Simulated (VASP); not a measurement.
# AlInSb2 (P-4m2) in VASP: a series of runs

AlInSb2 is run at these levels: PBEsol; tasks: single point.

Program: VASP 6.6.1. These are calculated values, not measurements. Logs are shortened: lines on timing, memory, paths and dates and some standing lists are left out, and cuts for length are marked.

**1. The cell of the first run**

It takes space group P-4m2 (No. 115, tetragonal). The conventional cell has a = 4.439 Å, b = 4.439 Å, c = 6.254 Å, α = 90.00°, β = 90.00°, γ = 90.00°. Within 3.5 Å of Al (site symmetry -4m2) lie 4 Sb at 2.66 Å. Within 3.7 Å of In (site symmetry -4m2) lie 4 Sb at 2.78 Å. Within 3.5 Å of Sb (site symmetry 2mm) lie 2 Al at 2.66 Å and 2 In at 2.78 Å.

**2. Single point, PBEsol (strain -0.015 along x and y, -0.015 along z)**

INCAR

```
PREC     = Accurate       # precision mode
ENCUT    = 500            # plane-wave cutoff, eV
EDIFF    = 1E-6           # SCF threshold, eV
ISMEAR   = 0              # smearing method
SIGMA    = 0.03           # smearing width, eV
LREAL    = F              # projectors in reciprocal space
LASPH    = T              # aspherical terms in the spheres
NELM     = 120            # most SCF steps
ALGO     = Normal         # electronic algorithm
ISIF     = 2              # what is computed and relaxed
LWAVE    = F              # write WAVECAR
LCHARG   = T              # write CHGCAR
GGA      = PS             # functional
LELF     = T              # ELF
LVHAR    = T            
NBANDS   = 21             # bands
GGA_COMPAT= F
```

KPOINTS

```
Automatic mesh
0
Gamma
  8 8 6
```

POSCAR

```
AlInSb2
1.0
    4.4385730569      0.0000000000      0.0000000000
    0.0000000000      4.4385730569      0.0000000000
    0.0000000000      0.0000000000      6.2535906452
Al In Sb
1 1 2
Direct
    0.0000000000      0.0000000000      0.0000000000
    0.5000000000      0.5000000000      0.5000000000
    0.0000000000      0.5000000000      0.2333653700
    0.5000000000      0.0000000000      0.7666346300
```

Potentials or basis: VASP PAW PBE potentials, release 64 (Al, In_d, Sb).

Command:

```sh
$ cat potpaw_PBE.64/Al/POTCAR potpaw_PBE.64/In_d/POTCAR potpaw_PBE.64/Sb/POTCAR > POTCAR
$ mpirun -np 1 vasp_std > vasp.out
```

OUTCAR:

```text
PREC = Accurate
   ENCUT = 500
   EDIFF = 1E-6
   ISMEAR = 0
   LREAL = F
   LASPH = T
   NELM = 120
   ISIF = 2
   GGA = PS

 ion  position               nearest neighbor table
   1  0.000  0.000  0.000-   3 2.66   4 2.66   3 2.66   4 2.66
   2  0.500  0.500  0.500-   3 2.78   4 2.78   4 2.78   3 2.78
   3  0.000  0.500  0.233-   1 2.66   1 2.66   2 2.78   2 2.78
   4  0.500  0.000  0.767-   1 2.66   1 2.66   2 2.78   2 2.78

  LATTYP: Found a simple tetragonal cell.
 ALAT       =     4.4385730569
 C/A-ratio  =     1.4089191650

  Lattice vectors:

 A1 = (   4.4385730569,   0.0000000000,   0.0000000000)
 A2 = (   0.0000000000,   4.4385730569,   0.0000000000)
 A3 = (   0.0000000000,   0.0000000000,   6.2535906452)

Analysis of symmetry for initial positions (statically):
=====================================================================
 Subroutine PRICEL returns:
 Original cell was already a primitive cell.

 Routine SETGRP: Setting up the symmetry group for a
 simple tetragonal supercell.

 Subroutine GETGRP returns: Found  8 space group operations
 (whereof  8 operations were pure point group operations)
 out of a pool of 16 trial point group operations.

The static configuration has the point symmetry D_2d.

Analysis of symmetry for dynamics (positions and initial velocities):
=====================================================================
 Subroutine PRICEL returns:
 Original cell was already a primitive cell.

 Routine SETGRP: Setting up the symmetry group for a
 simple tetragonal supercell.

 Subroutine GETGRP returns: Found  8 space group operations
 (whereof  8 operations were pure point group operations)
 out of a pool of 16 trial point group operations.

The dynamic configuration has the point symmetry D_2d.

 Subroutine INISYM returns: Found  8 space group operations
 (whereof  8 operations are pure point group operations),
 and found     1 'primitive' translations

----------------------------------------------------------------------------------------

                                     Primitive cell

  volume of cell :     123.2016

  direct lattice vectors                    reciprocal lattice vectors
     4.438573057  0.000000000  0.000000000     0.225297632  0.000000000  0.000000000
     0.000000000  4.438573057  0.000000000     0.000000000  0.225297632  0.000000000
     0.000000000  0.000000000  6.253590645     0.000000000  0.000000000  0.159908132

  length of vectors
     4.438573057  4.438573057  6.253590645     0.225297632  0.225297632  0.159908132

  position of ions in fractional coordinates (direct lattice)
     0.000000000  0.000000000  0.000000000
     0.500000000  0.500000000  0.500000000
     0.000000000  0.500000000  0.233365370
     0.500000000  0.000000000  0.766634630

  ion indices of the primitive-cell ions
   primitive index   ion index
                 1           1
                 2           2
                 3           3
                 4           4

----------------------------------------------------------------------------------------

 KPOINTS: Automatic mesh

Automatic generation of k-mesh.
 Grid dimensions read from file:
 generate k-points for:    8    8    6

 Generating k-lattice:

  Cartesian coordinates                     Fractional coordinates (reciprocal lattice)
     0.028162204  0.000000000  0.000000000     0.125000000  0.000000000  0.000000000
     0.000000000  0.028162204  0.000000000     0.000000000  0.125000000  0.000000000
     0.000000000  0.000000000  0.026651355     0.000000000  0.000000000  0.166666667

  Length of vectors
     0.028162204  0.028162204  0.026651355

  Shift w.r.t. Gamma in fractional coordinates (k-lattice)
     0.000000000  0.000000000  0.000000000

 Subroutine IBZKPT returns following result:
 ===========================================

 Found     60 irreducible k-points:

 Following reciprocal coordinates:
            Coordinates               Weight
  0.000000  0.000000  0.000000      1.000000
  0.125000  0.000000  0.000000      4.000000
  0.250000  0.000000  0.000000      4.000000
  0.375000  0.000000  0.000000      4.000000
  0.500000  0.000000  0.000000      2.000000
  0.125000  0.125000  0.000000      4.000000
[... 16 lines left out ...]
  0.375000  0.125000  0.166667     16.000000
  0.500000  0.125000  0.166667      8.000000
 [... further k-points ...]
   k-points           NKPTS =     60   k-points in BZ     NKDIM =     60   number of bands    NBANDS=     21
   number of dos      NEDOS =    301   number of ions     NIONS =      4
   total plane-waves  NPLWV =  49152
   dimension x,y,z NGX =    32 NGY =   32 NGZ =   48
   dimension x,y,z NGXF=    64 NGYF=   64 NGZF=   96
   ions per type =               1   1   2
   NGX,Y,Z   is equivalent  to a cutoff of  11.99, 11.99, 12.76 a.u.
   NGXF,Y,Z  is equivalent  to a cutoff of  23.97, 23.97, 25.52 a.u.
 SYSTEM =  unknown system
   PREC   = accura    normal or accurate (medium, high low for compatibility)
   ISTART =      0    job   : 0-new  1-cont  2-samecut
   ICHARG =      2    charge: 1-file 2-atom 10-const
   ISPIN  =      1    spin polarized calculation?
   LNONCOLLINEAR =      F non collinear calculations
   LSORBIT =      F    spin-orbit coupling
   LASPH  =      T    aspherical Exc in radial PAW
   ENCUT  =  500.0 eV  36.75 Ry    6.06 a.u.   8.09  8.09 11.40*2*pi/ulx,y,z
   NELM   =    120;   NELMIN=  2; NELMDL= -5     # of ELM steps
   EDIFF  = 0.1E-05   stopping-criterion for ELM
   LREAL  =      F    real-space projection
   EDIFFG = 0.1E-04   stopping-criterion for IOM
   NSW    =      0    number of steps for IOM
   IBRION =     -1    ionic relax: 0-MD 1-quasi-New 2-CG
   NFREE  =      0    steps in history (QN), initial steepest desc. (CG)
   ISIF   =      2    stress and relaxation
   ISYM   =      2    0-nonsym 1-usesym 2-fastsym
   POTIM  = 0.5000    time-step for ionic-motion
   TEBEG  =    0.0;   TEEND  =   0.0 temperature during run
   PSTRESS=    0.0 pullay stress
   NELECT =      26.0000    total number of electrons
   NUPDOWN=      -1.0000    fix difference up-down
   EMIN   =  10.00;   EMAX   =-10.00  energy-range for DOS
   EFERMI =   0.00;   METHOD = LEGACY
   ISMEAR =     0;   SIGMA  =   0.03  broadening in eV -4-tet -1-fermi 0-gaus
   EFERMI_NEDOS =   21; number of points for ismear=-14 and -15
   IALGO  =     38    algorithm
   IMIX   =      4    mixing-type and parameters
     AMIX     =   0.40;   BMIX     =  1.00
     AMIX_MAG =   1.60;   BMIX_MAG =  1.00
  volume/ion in A,a.u.               =      30.80       207.85
  Fermi-wavevector in a.u.,A,eV,Ry     =   0.974677  1.841872 12.925460  0.949995
  Thomas-Fermi vector in A             =   2.105155
   LORBIT       =      0    0 simple, 1 ext, 2 COOP (PROOUT), +10 PAW based schemes
   GGA     = PS    functional components
   LHFCALC =     F    Hartree Fock is set to
   AEXX    =    0.0000 exact exchange contribution
   IVDW    =     0    specifies the selected vdW correction
   LEPSILON=     F    determine dielectric tensor
   LRPA    =     F    only Hartree local field effects (RPA)
 non-spin polarized calculation
 Gauss-broadening in eV      SIGMA  =   0.03
  energy-cutoff  :      500.00
  volume of cell :      123.20
 maximum number of plane-waves:      3176
   NGX = 17   NGY = 17   NGZ = 23

 number of electron      25.9999994 magnetization

 Free energy of the ion-electron system (eV)
  ---------------------------------------------------
  ext. energy  EPLUGINS =         0.00000000
  ---------------------------------------------------
  free energy    TOTEN  =       -16.51836977 eV

  energy without entropy =      -16.51836977  energy(sigma->0) =      -16.51836977

 E-fermi :   5.2453     XC(G=0):  -8.9293

 val. band max:        5.0760400503   @ k =   0.0000   0.0000   0.0000
 cond. band min:       5.7804430735   @ k =   0.0000   0.0000   0.0000
 fundamental gap:      0.7044030232
 Fermi energy:         5.2452916340

 k-point     1 :       0.0000    0.0000    0.0000
  band No.  band energies     occupation
      1      -9.4409      2.00000
      2      -9.3684      2.00000
      3      -9.3684      2.00000
      4      -9.3089      2.00000
      5      -9.2955      2.00000
      6      -5.8183      2.00000
[... 13 lines left out ...]
     20      11.0135      0.00000
     21      12.7096      0.00000

 k-point     2 :       0.1250    0.0000    0.0000
  band No.  band energies     occupation
      1      -9.4373      2.00000
      2      -9.3738      2.00000
      3      -9.3681      2.00000
      4      -9.3076      2.00000
      5      -9.2970      2.00000
      6      -5.7198      2.00000
[... 13 lines left out ...]
     20      11.5642      0.00000
     21      11.9182      0.00000

 k-point     3 :       0.2500    0.0000    0.0000
  band No.  band energies     occupation
      1      -9.4299      2.00000
      2      -9.3855      2.00000
      3      -9.3673      2.00000
      4      -9.3043      2.00000
      5      -9.3006      2.00000
      6      -5.4343      2.00000
[... 13 lines left out ...]
     20      11.1415      0.00000
     21      11.6859      0.00000
[... 457 lines left out ...]
 k-point    23 :       0.3750    0.1250    0.1667
  band No.  band energies     occupation
      1      -9.4258      2.00000
      2      -9.3956      2.00000
      3      -9.3652      2.00000
      4      -9.3060      2.00000
      5      -9.2996      2.00000
      6      -4.8442      2.00000
[... 13 lines left out ...]
     20      10.5147      0.00000
     21      11.2589      0.00000

 k-point    24 :       0.5000    0.1250    0.1667
  band No.  band energies     occupation
      1      -9.4269      2.00000
      2      -9.3970      2.00000
      3      -9.3640      2.00000
      4      -9.3076      2.00000
      5      -9.2980      2.00000
      6      -4.4241      2.00000
[... 13 lines left out ...]
     20      10.5394      0.00000
     21      10.6146      0.00000

 [... further k-points ...]

------------------------ aborting loop because EDIFF is reached ----------------------------------------

  FORCE on cell =-STRESS in cart. coord.  units (eV):
  Direction    XX          YY          ZZ          XY          YZ          ZX
  --------------------------------------------------------------------------------------
  -------------------------------------------------------------------------------------
  Total        1.2844065      1.2844065      1.3450131      0.0000000      0.0000000     -0.0000000
  in kB       16.7030928     16.7030928     17.4912525      0.0000000      0.0000000     -0.0000000
  external PRESSURE =      16.9658127 kB  Pullay stress =       0.0000000 kB

 VOLUME and BASIS-vectors are now :
 -----------------------------------------------------------------------------
  energy-cutoff  :      500.00
  volume of cell :      123.20
      direct lattice vectors                 reciprocal lattice vectors
     4.438573057  0.000000000  0.000000000     0.225297632  0.000000000  0.000000000
     0.000000000  4.438573057  0.000000000     0.000000000  0.225297632  0.000000000
     0.000000000  0.000000000  6.253590645     0.000000000  0.000000000  0.159908132

 POSITION                                       TOTAL-FORCE (eV/Angst)
 -----------------------------------------------------------------------------------
      0.00000      0.00000      0.00000         0.000000      0.000000      0.000000
      2.21929      2.21929      3.12680         0.000000     -0.000000      0.000000
      0.00000      2.21929      1.45937         0.000000      0.000000      0.013475
      2.21929      0.00000      4.79422         0.000000      0.000000     -0.013475
 -----------------------------------------------------------------------------------
    total drift:                                0.000000      0.000000     -0.000000

  FREE ENERGIE OF THE ION-ELECTRON SYSTEM (eV)
  ---------------------------------------------------
  free  energy   TOTEN  =       -16.5183697676 eV

  energy  without entropy=      -16.5183697676  energy(sigma->0) =      -16.51836977
```

It took 46 s on 1 thread of Intel Xeon 6975P-C (Granite Rapids), shared host; peak memory 0.31 GiB.

Results:

```yaml
Free_energy: -16.5184 eV
Pressure: 1.7 GPa
Largest_force: 0.013 eV/Å
Band_gap_on_the_k_mesh: 0.70 eV
```

Forces on the atoms (eV/Å):
```
Al   0.000  0.000  0.000
In   0.000  0.000  0.000
Sb   0.000  0.000  0.013
Sb   0.000  0.000 -0.013
```

Caveat: the cell differs from its parent crystal (strain -0.015 along x and y, -0.015 along z); the PAW data sets were made with another functional, which shifts forces and pressure a little; spin-orbit coupling is left out, which moves the levels of the heavy elements. A k mesh can miss the band edges.

**3. Single point, PBEsol (strain -0.030 along x and y, +0.030 along z)**

INCAR

```
SYSTEM = AlInSb2
PREC     = Accurate       ! precision mode
ENCUT    = 500            ! plane-wave cutoff, eV
EDIFF    = 1E-6           ! SCF threshold, eV
ISMEAR   = 0              ! smearing method
SIGMA    = 0.03           ! smearing width, eV
LREAL    = .FALSE.        ! projectors in reciprocal space
LASPH    = .TRUE.         ! aspherical terms in the spheres
NELM     = 120            ! most SCF steps
ALGO     = Normal         ! electronic algorithm
ISIF     = 2              ! what is computed and relaxed
LWAVE    = .FALSE.        ! write WAVECAR
LCHARG   = .TRUE.         ! write CHGCAR
GGA      = PS             ! functional
LELF     = .TRUE.         ! ELF
LVHAR    = .TRUE.       
NBANDS   = 21             ! bands
GGA_COMPAT= .FALSE.
```

KPOINTS

```
Automatic mesh
0
G
  8 8 6
  0 0 0
```

POSCAR

```
AlInSb2
1.0
    4.3709805738      0.0000000000      0.0000000000
    0.0000000000      4.3709805738      0.0000000000
    0.0000000000      0.0000000000      6.5392876797
Al In Sb
1 1 2
Direct
    0.0000000000      0.0000000000      0.0000000000
    0.5000000000      0.5000000000      0.5000000000
    0.0000000000      0.5000000000      0.2333653700
    0.5000000000      0.0000000000      0.7666346300
```

Potentials or basis: VASP PAW PBE potentials, release 64 (Al, In_d, Sb).

Command:

```sh
$ cat potpaw_PBE.64/Al/POTCAR potpaw_PBE.64/In_d/POTCAR potpaw_PBE.64/Sb/POTCAR > POTCAR
$ mpirun -np 1 vasp_std > vasp.out
```

It took 52 s on 1 thread of Intel Xeon 6975P-C (Granite Rapids), shared host; peak memory 0.31 GiB.

It converged, with:

| Quantity | Value |
| --- | --- |
| Free energy | -16.5027 eV |
| Pressure | 0.9 GPa |
| Largest force | 0.072 eV/Å |
| Band gap on the k mesh | 0.47 eV |

Forces on the atoms (eV/Å):
```
Al   0.000  0.000  0.000
In   0.000  0.000  0.000
Sb   0.000  0.000  0.072
Sb   0.000  0.000 -0.072
```

Stress tensor (GPa, compression positive):
```
 1.61  0.00  0.00
 0.00  1.61  0.00
 0.00  0.00 -0.49
```

Levels at points of the mesh, in eV from the valence-band top:
```tsv
k point	band 10	band 11	band 12	band 13	band 14	band 15	band 16	band 17
(0.00, 0.00, 0.00)	-2.23	-0.46	0.00	0.00	0.48	1.34	1.45	2.88
(0.50, 0.00, 0.00)	-3.23	-2.99	-1.23	-0.70	2.08	2.64	4.18	4.25
(0.50, 0.50, 0.00)	-2.61	-2.46	-2.46	-2.37	0.55	0.96	0.96	1.54
(0.00, 0.00, 0.50)	-1.67	-1.67	-1.15	-1.15	1.45	1.78	2.56	2.86
(0.50, 0.00, 0.50)	-1.32	-1.27	-1.20	-0.62	0.47	0.91	3.13	3.70
(0.50, 0.50, 0.50)	-3.24	-3.06	-2.90	-2.90	3.30	3.51	3.51	3.65
```

Caveat: the cell differs from its parent crystal (strain -0.030 along x and y, +0.030 along z); the PAW data sets were made with another functional, which shifts forces and pressure a little; spin-orbit coupling is left out, which moves the levels of the heavy elements. A k mesh can miss the band edges.

[end of part 1 of 3]
